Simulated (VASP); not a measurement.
# MnH₂O₂: DFT+U ground state, by Hubbard U and LDAUTYPE

MnH₂O₂, P-3m1 (no. 164), 10 atoms in the cell.

| Hubbard U (eV) | LDAUTYPE | Hund's J (eV) | Form of DFT+U | Gap (eV) | Largest site moment (muB) | Time (s) |
|---|---|---|---|---|---|---|
| Mn shell d, U 6.7 | 1 | 0.7 | Liechtenstein, U + J and J | 2.11 | 4.66 | 38 |
| Mn shell d, U 6 | 1 | – | Liechtenstein, J = 0 | 2.11 | 4.66 | 36 |
| Mn shell d, U 6.7 | 2 | 0.7 | Dudarev, U + J and J | 2.11 | 4.66 | 41 |
| Mn shell d, U 6 | 2 | – | Dudarev, U alone | 2.11 | 4.66 | 40 |
| Mn shell d, U 6, O shell p, U 2 | 2 | – | Dudarev, U on the anion p shell too | 2.21 | 4.67 | 31 |
| Mn shell d, U 6.7 | 4 | 0.7 | type 4, U + J and J | 1.92 | 4.59 | 28 |
| – | – | – | none | 0.54 | 4.42 | 36 |

Limits: The cell is the same for all forms and was relaxed for none; total energies under different U or different forms can't be compared; one set of starting moments was run, so another spin state or magnetic order may lie lower.

## Input of the first row

INCAR:
```
  PREC = Accurate
  ENCUT = 520
  EDIFF = 1E-6
  NELM = 200
  ALGO = Normal
  ISMEAR = 0
  SIGMA = 0.05
  LREAL = F
  LASPH = T
  LMAXMIX = 4
  LORBIT = 11
  LWAVE = F
  LCHARG = F
  GGA = PS
  ISPIN = 2
  MAGMOM = 5 -5 0 0 0 0 0 0 0 0
  ISIF = 2
  AMIX = 0.2
  BMIX = 1E-4
  AMIX_MAG = 0.8
  BMIX_MAG = 1E-4
  LDAU = T
  LDAUTYPE = 1
  LDAUL = 2 -1 -1
  LDAUU = 6.7 0 0
  LDAUJ = 0.7 0 0
  LDAUPRINT = 1
```

KPOINTS:
```
k-points
0
Gamma
  7 5 4
```

POSCAR:
```
MnH2O2
1.0
   -3.2500000000      0.0000000000      0.0000000000
    0.0000000000      0.0000000000     -4.4800000000
    0.0000000000     -5.6291651246      0.0000000000
Mn O H
2 4 4
Direct
    0.5000000000      0.0000000000      0.5000000000
    0.0000000000      0.0000000000      0.0000000000
    0.0000000000      0.2260000000      0.3333333334
    0.5000000000      0.2260000000      0.8333333334
    0.5000000000      0.7740000000      0.1666666667
    0.0000000001      0.7740000000      0.6666666667
    0.0000000000      0.4460000000      0.3333333334
    0.5000000000      0.4460000000      0.8333333334
    0.5000000000      0.5540000000      0.1666666667
    0.0000000001      0.5540000000      0.6666666667
```

Commands:
```
cat potpaw_PBE.64/Mn_pv/POTCAR potpaw_PBE.64/O/POTCAR potpaw_PBE.64/H/POTCAR > POTCAR
mpirun -np 4 vasp_std > vasp.out
```

Changes of the last row against the first:
```
- LDAU = True
- LDAUTYPE = 1
- LDAUL = 2 -1 -1
- LDAUU = 6.7 0 0
- LDAUJ = 0.7 0 0
- LDAUPRINT = 1
```

VASP 6.6.1 took 38 s on 4 cores (Intel Xeon 6975P-C (Granite Rapids)), a shared host.
